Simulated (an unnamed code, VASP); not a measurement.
# Cross-check of SnO2 between VASP and the unnamed code

One calculation is typed for both programs; each brings its own data sets. How far apart do they land? The cell is taken from a series of runs on this material, whose earlier steps may have relaxed, scaled, displaced or heated it; both programs get it as it stands.

Main program and level: unnamed code; plane waves, with VASP 6.6.1 beside it; PBEsol.

### Step 1. The starting structure

The cell holds 96 atoms: 32 Sn and 64 O. Cell: a = 11.499 Å, b = 11.499 Å, c = 13.487 Å, α = 54.1°, β = 54.1°, γ = 71.8°. It derives from SnO2 (SnO2 (P4_2/mnm)). Nearest the centre at fractional (0.500, 0.500, 0.500): Sn31 at 0.00 Å, O93 at 2.07 Å, O87 at 2.07 Å, O83 at 2.07 Å, O42 at 2.07 Å, O44 at 2.07 Å, O81 at 2.07 Å, Sn8 at 3.21 Å. The cell carries charge −1.

### Step 2. The unnamed code: single point, PBEsol

The unnamed code runs on its default PAW (the set named soft_2) files.

With cell and atoms fixed, the geometry can't cause a difference; cores, projectors, grids and the points listed under the comparison can.

input.yaml

```yaml
crystal:
  lattice:
    - [0.0, 9.53680188, 6.42485643]
    - [9.53680188, 0.0, 6.42485643]
    - [9.53680188, 9.53680188, 0.0]
  atoms:
    - { symbol: Sn, position: [0.125, 0.125, 0.125] }
    - { symbol: Sn, position: [0.375, 0.375, 0.375] }
[... 3 atom lines left out ...]
    - { symbol: O, position: [0.278311, 0.471689, 0.125] }
[... 1 atom line left out ...]
    - { symbol: O, position: [0.471689, 0.278311, 0.125] }
[... 1 atom line left out ...]
    - { symbol: O, position: [0.25, 0.25, 0.403311] }
[... 1 atom line left out ...]
    - { symbol: O, position: [0.25, 0.25, 0.096689] }
    - { symbol: Sn, position: [0.125, 0.125, 0.625] }
[... 2 atom lines left out ...]
    - { symbol: Sn, position: [0.25, 0.25, 0.75] }
[... 1 atom line left out ...]
    - { symbol: O, position: [0.278311, 0.471689, 0.625] }
[... 1 atom line left out ...]
    - { symbol: O, position: [0.471689, 0.278311, 0.625] }
    - { symbol: O, position: [0.0, 0.0, 0.653311] }
[... 2 atom lines left out ...]
    - { symbol: O, position: [0.25, 0.25, 0.596689] }
    - { symbol: Sn, position: [0.125, 0.625, 0.125] }
[... 2 atom lines left out ...]
    - { symbol: Sn, position: [0.25, 0.75, 0.25] }
    - { symbol: O, position: [0.028311, 0.721689, 0.375] }
[... 1 atom line left out ...]
    - { symbol: O, position: [0.221689, 0.528311, 0.375] }
[... 10 atom lines left out ...]
    - { symbol: O, position: [0.278311, 0.971689, 0.625] }
[... 1 atom line left out ...]
    - { symbol: O, position: [0.471689, 0.778311, 0.625] }
[... 1 atom line left out ...]
    - { symbol: O, position: [0.25, 0.75, 0.903311] }
[... 1 atom line left out ...]
    - { symbol: O, position: [0.25, 0.75, 0.596689] }
[... 2 atom lines left out ...]
    - { symbol: Sn, position: [0.5, 0.0, 0.0] }
    - { symbol: Sn, position: [0.75, 0.25, 0.25] }
[... 1 atom line left out ...]
    - { symbol: O, position: [0.778311, 0.471689, 0.125] }
    - { symbol: O, position: [0.721689, 0.028311, 0.375] }
[... 3 atom lines left out ...]
    - { symbol: O, position: [0.5, 0.0, 0.346689] }
    - { symbol: O, position: [0.75, 0.25, 0.096689] }
    - { symbol: Sn, position: [0.625, 0.125, 0.625] }
[... 1 atom line left out ...]
    - { symbol: Sn, position: [0.5, 0.0, 0.5] }
    - { symbol: Sn, position: [0.75, 0.25, 0.75] }
    - { symbol: O, position: [0.528311, 0.221689, 0.875] }
    - { symbol: O, position: [0.778311, 0.471689, 0.625] }
[... 3 atom lines left out ...]
    - { symbol: O, position: [0.75, 0.25, 0.903311] }
    - { symbol: O, position: [0.5, 0.0, 0.846689] }
[... 1 atom line left out ...]
    - { symbol: Sn, position: [0.625, 0.625, 0.125] }
    - { symbol: Sn, position: [0.875, 0.875, 0.375] }
[... 2 atom lines left out ...]
    - { symbol: O, position: [0.528311, 0.721689, 0.375] }
[... 1 atom line left out ...]
    - { symbol: O, position: [0.721689, 0.528311, 0.375] }
    - { symbol: O, position: [0.971689, 0.778311, 0.125] }
    - { symbol: O, position: [0.5, 0.5, 0.153311] }
[... 1 atom line left out ...]
    - { symbol: O, position: [0.5, 0.5, 0.346689] }
[... 1 atom line left out ...]
    - { symbol: Sn, position: [0.625, 0.625, 0.625] }
    - { symbol: Sn, position: [0.875, 0.875, 0.875] }
    - { symbol: Sn, position: [0.5, 0.5, 0.5] }
    - { symbol: Sn, position: [0.75, 0.75, 0.75] }
[... 4 atom lines left out ...]
    - { symbol: O, position: [0.5, 0.5, 0.653311] }
[... 1 atom line left out ...]
    - { symbol: O, position: [0.5, 0.5, 0.846689] }
    - { symbol: O, position: [0.75, 0.75, 0.596689] }
  host:
    repeats: [2, 2, 2]
    atoms:
      - { symbol: Sn, position: [0.25, 0.25, 0.25] }
      - { symbol: Sn, position: [0.75, 0.75, 0.75] }
      # ... 10 more atoms of the perfect host
total_charge: -1
basis:
  ecutwfc: 420
  xc_grid: 2
hamiltonian:
  xc: pbesol
kpoints:
  mp_grid: { grid: [1, 1, 1] }
magnetization:
  spin_polarized: true
  initial_magnetization: 1
  spin_locking: { lock_magnetization: hard }
scf:
  occupations: { method: fermi_dirac, width: 0.01 }
  max_iter: 60
  lower_state_search: "off"
output:
  forces: true
  charged_corrections:
    epsilon: [4.59, 4.59, 4.9]
    static_epsilon: [13.49, 13.49, 10.42]
    defect_position: [0.5, 0.5, 0.5]
  eigenvalues: true
  eigenstates: { localisation: true }
  efg: {}
checkpoint:
  write: "../qm1_M1_ideal.semi.run"
  compress: false
  write_wavefunctions: false
  write_every: 100000
```

The run is started by

```sh
> dft run input.yaml --threads 32 --pin off --max-ram 131891MiB --backend cuda --events-out ev --progress --plain --runs-dir out
```

Numbers of over 12 decimals in the logs are rounded to 6 here.

The log of the run:

```text
Sn: output.efg is read without spin–orbit coupling, which moves field gradients at and beside such atoms by some per cent and up to a factor of two; PAW files take it under magnetization.noncollinear and magnetization.spin_orbit
Engine: dft, aarch64-unknown-linux-gnu
Pseudopotentials: kind: paw
Pseudopotential: Sn, paw, valence charge 14, recommended cutoff 420 eV (normal), Sn.paw
Pseudopotential: O, paw, valence charge 6, recommended cutoff 420 eV (normal), O.paw
Functional definition: PBEsol
  exchange = pbesol_x
  correlation = pbesol_c
device memory: the entry about to start is reckoned to put 7.2 GiB on a device that reports 182.5 GiB free
GPU FFT provider: cuFFT
GPU libraries: cuBLAS 13.8.1, cuFFT 12.4.0, cuSOLVER 12.3.2
GPU matrix products: emulated (plane waves: as basis.precision tells), large ones in fixed point in workspaces of 1.00 GiB
Crystal: 96 atoms, lattice volume = 1168.689 Å³
Basis set: ecut = 420 eV, 22837 PW (Γ), exchange–correlation on 160×160×192 points (8 copies of the dense FFT grid, shifted against one another)
Bands: 513, of which v1, the nominal top of the filled ones, is band 417 counted from 1 (416 counted from 0)
Symmetry: 256 space group operations
Space group: P42/mnm (ITA 136), of the structure as read, at distance tolerance 1.1e-4 Å
Magnetic group: BNS 136.495 (UNI 1155), of the structure as read, at distance tolerance 1.1e-4 Å
k-points: 1
Non-local potential: Sn, projectors of the file, l = 0: 2, l = 1: 2, l = 2: 2, l = 3: 2
Non-local potential: O, projectors of the file, l = 0: 2, l = 1: 2, l = 2: 1
PAW form: soft (Blöchl's): semilocal exchange-correlation on the pseudo side does not see the compensation charge
PAW frozen core: Sn, regenerated for the run's functional, and the local potential with it (the file was generated under x = pbe(κ = 0.804, μ = 0.219515), c = pbe(β = 0.066725))
PAW frozen core: O, regenerated for the run's functional, and the local potential with it (the file was generated under x = pbe(κ = 0.804, μ = 0.219515), c = pbe(β = 0.066725))
PAW one-centre angular grid: Sn, 590 points (default); XC on 64 Gauss nodes
PAW one-centre angular grid: O, 110 points (default); XC on 64 Gauss nodes
Initial density: superposition of atomic densities (chi_scale 0.1, normalization cell, long waves kept (reshape's long-wave potential 0.00 eV rms))
Starting moments: Σ|m| = 1 μB on 96 of 96 sites
Initial wavefunctions: pseudopotential atomic-orbital guess
GPU buffer pool allocated for 614400 grid points (all kernels)
GPU transforms: local potential and band sums: pruned to the plane-wave sphere, on 80×80×90
Functional: x = pbesol(κ = 0.804, μ = 0.123457), c = pbesol(β = 0.046)
SCF iter   1: F=—  HF=-226289.661884 eV  |Δ(HF+E_count)|=         —  Δρ=3.88e-2 (↑3.75e-2 ↓3.88e-2)  dr2=4.60e1  dr2_m=6.43e-3  M=1.000 μB ∫|m|=1.083 μB  Hψ=4076
preconditioner: auto → Resta (q_TF=auto, 2.579 Å⁻¹)  ε∞=3.5  [insulator: Δε(μ)=1.383 eV  Ē_g=19.846 eV  σ=0.010 eV  W_gap=1.00  n_scr=352 (ndim 8)  ℏωp=31.3 eV  f_vac=0.000  D(μ)=0.00/eV (n_scr^D=0)  ε∞_Penn≈3.5]
spin=Collinear: Resta preconditioning applied to the charge; magnetization (m = ρ↑ − ρ↓) channel mixes plain (no charge-response kernel on spin).
SCF iter   2: F=—  HF=-226282.198752 eV  |Δ(HF+E_count)|=    7.46e0  Δρ=2.61e-2 (↑2.52e-2 ↓2.61e-2)  dr2=1.83e1  dr2_m=3.41e-3  M=1.000 μB ∫|m|=1.091 μB  Hψ=1201
SCF iter   3: F=—  HF=-226278.027241 eV  |Δ(HF+E_count)|=    4.17e0  Δρ=6.03e-3 (↑5.85e-3 ↓6.03e-3)  dr2=1.05e0  dr2_m=2.25e-4  M=1.000 μB ∫|m|=1.116 μB  Hψ=1709
SCF iter   4: F=—  HF=-226277.884909 eV  |Δ(HF+E_count)|=   1.42e-1  Δρ=1.06e-3 (↑1.06e-3 ↓1.06e-3)  dr2=4.26e-2  dr2_m=1.68e-5  M=1.000 μB ∫|m|=1.132 μB  Hψ=1428
SCF iter   5: F=—  HF=-226277.918074 eV  |Δ(HF+E_count)|=   3.32e-2  Δρ=3.34e-4 (↑3.34e-4 ↓3.31e-4)  dr2=3.97e-3  dr2_m=2.23e-6  M=1.000 μB ∫|m|=1.134 μB  Hψ=1190
SCF iter   6: F=—  HF=-226277.910277 eV  |Δ(HF+E_count)|=   7.80e-3  Δρ=4.09e-5 (↑3.91e-5 ↓4.09e-5)  dr2=7.57e-5  dr2_m=9.00e-8  M=1.000 μB ∫|m|=1.135 μB  Hψ=1237
SCF iter   7: F=—  HF=-226277.913831 eV  |Δ(HF+E_count)|=   3.55e-3  Δρ=7.39e-6 (↑7.21e-6 ↓7.39e-6)  dr2=2.71e-6  dr2_m=1.76e-9  M=1.000 μB ∫|m|=1.135 μB  Hψ=1539
SCF iter   8: F=—  HF=-226277.913833 eV  |Δ(HF+E_count)|=   2.25e-6  Δρ=1.87e-6 (↑1.73e-6 ↓1.87e-6)  dr2=1.38e-7  dr2_m=1.67e-10  M=1.000 μB ∫|m|=1.135 μB  Hψ=1296
SCF iter   9: F=-226277.913833 eV  HF=-226277.913833 eV  |Δ(HF+E_count)|=   8.64e-8  Δρ=2.80e-7 (↑2.77e-7 ↓2.80e-7)  dr2=3.20e-9  dr2_m=1.01e-12  M=1.000 μB ∫|m|=1.135 μB  Hψ=6002
SCF 1 converged in 9 iterations: F = -226277.913833 eV  dr2 = 3.20e-9
  greatest PAW one-centre occupation: 0.997 electrons in one spin orbital (limit 2), on the Sn atom at site 87 (counted from 0), in its partial waves of l = 2
SCF converged after 9 iterations
Stability checked in part: among states of this total moment the steps that led to this state did not find it unstable. No probe was made; neither looks for a lower state of another moment (fixed_total_moment; see scf.lower_state_search)
Magnetization: 1.0000 μB (417.0000 up, 416.0000 down)
Absolute magnetization: 1.0427 μB (∫|ρ↑−ρ↓|, with the PAW one-centre terms)
Spin contamination: 0.0001 ħ² per cell (⟨S²⟩ above its minimum at these occupations)
Per-site moments (μB) at R_I (Å): [(0.00658373, 0.852933), (0.00658373, 0.852933), (0.00658373, 0.852933), (0.00658373, 0.852933), (0.00423161, 0.852933), (0.00423161, 0.852933), (0.00423161, 0.852933), (0.00423161, 0.852933), (0.00423161, 0.852933
Free energy (F): -226277.913833 eV
Harris-Foulkes:  -226277.913833 eV  (|F-HF|=3.11e-9)
Internal energy: -226277.913833 eV  (E = F + TS)
E sigma→0 (E₀):  -226277.913833 eV
Fermi energy:    10.023823 (↑ 11.613700, ↓ 9.573807) eV
--- Per-component energies (eV) ---
  E_band       = -2155.696741
  E_kinetic    = 17294.848509
  E_local      = -46343.645328  (includes V_loc(G=0)·N_el)
  E_nonlocal   = 2224.909718
  E_hartree    = 23937.884950
  E_xc         = -16713.494657
  E_vxc        = -9005.471461  (∫ρ·V_xc dr)
  E_paw        = -140205.272520  (= ΣΔE_a)
  E_vpaw       = -14202.261812  (= ΣTr[D̂ρ^β])
  E_aug_tail   = 0.158743  (compensation charges beyond the density's cutoff)
  E_ewald      = -66484.676546
  E_core_change = 11.373299  (= ΣΔE_core)
  E_smearing   = -0.000000  (= −TS)
  E_closure    = -0.000000  (closes the sum)
  E_deformation_potential = -17.491274  (in the stress; not in F)
  Σ components = -226277.913833   (vs F -226277.913833, Δ=0.00e0)
--- Forces (eV/Å), atoms counted from 1 ---
  atom   1  Sn     0.00000000     0.00000000    -0.00000000
  atom   2  Sn     0.00000000     0.00000000     0.00000000
  atom   3  Sn     0.00000000    -0.00000000    -0.00000000
  atom   4  Sn    -0.00000000    -0.00000000    -0.00000000
  atom   5  O      0.02601756    -0.02601756    -0.00000000
  atom   6  O      0.02601756    -0.02601756     0.00000000
  [... 90 more lines of this table ...]
  max |Σ_I F_I| component: 1.25e-16 eV/Å
--- PAW observables at the nuclei: V_zz in 10²¹ V/m², potentials from the cell's mean, atoms counted from 1 ---
  atom   1  Sn V_zz =    +5.600209   η = 0.8593   by run symmetry: allowed
            electrostatic potential = -8173.941755 V   contact ρ = 1234457.493584 e/Å³   contact ρ_s (e/Å³): all electrons +4.432893, valence +4.367925
  atom   2  Sn V_zz =    +5.600209   η = 0.8593   by run symmetry: allowed
            electrostatic potential = -8173.941755 V   contact ρ = 1234457.493584 e/Å³   contact ρ_s (e/Å³): all electrons +4.432893, valence +4.367925
  atom   3  Sn V_zz =    +5.600209   η = 0.8593   by run symmetry: allowed
            electrostatic potential = -8173.941755 V   contact ρ = 1234457.493584 e/Å³   contact ρ_s (e/Å³): all electrons +4.432893, valence +4.367925
  [... 186 more lines of this table ...]
--- Charged-cell corrections in eV (Makov–Payne, q = -1.000 e, ε = [4.590, 4.590, 4.900] of the electrons, [13.490, 13.490, 10.420] with the ions) ---
  F (periodic)     = -226277.913833  (uncorrected; the corrections below are reported, never added to it)
  E_corr1          = +0.420796  (monopole, q²α_M/2ε̄L, of the cell on which ε is isotropic)
  F Makov-Payne    = n/a  (the rows are of the electrons' constant alone; dft place-levels tells what screens the charge)
  no potential alignment in this run, which stands beside a crystal: run the host's input off dft write-host-input, and read the two finished runs by dft place-levels (neither reads a slab, a wire or a sheet, whose cell leaves a vacuum)
--- Band table (eV) ---
  k-point 0 ↑: bands = ["-11.9246", "-11.8487", "-11.8487", "-11.8487", "-11.8487", "-11.6819", "-11.6819", "-11.6716", "-11.6716", "-11.6689", "-11.6689", "-11.6444", "-11.6444", "-11.6444", "-11.644
  k-point 0 ↓: bands = ["-11.9179", "-11.8422", "-11.8422", "-11.8422", "-11.8422", "-11.6756", "-11.6756", "-11.6648", "-11.6648", "-11.6625", "-11.6625", "-11.6380", "-11.6380", "-11.6380", "-11.638
```

The job ended after 2.7 s (1 × NVIDIA GB200 with 32 threads of Arm Neoverse V2, shared host; peak memory 1.9 GiB).

In the SCF lines HF is the Harris–Foulkes energy and dr2 the Hartree energy of the density residual, in eV; the loop may stop once dr2 is under the threshold and the program's other checks hold. Hψ counts applications of the Hamiltonian.

[end of part 1 of 2]

[Lines on the potential files, build, host, timing and source positions are cut from VASP's logs without a mark.]

[Logs are printed without paths, hosts, clocks, repeated set-up lines and the standing remarks that a program may print on its own settings, such as how far it seeks lower states.]

[Hosts, paths, dates, database ids (printed as entryN), source tags and the programs' standing remarks are cut or masked in the printed files.]

[VASP runs that did not converge can be left out without a line of their own.]
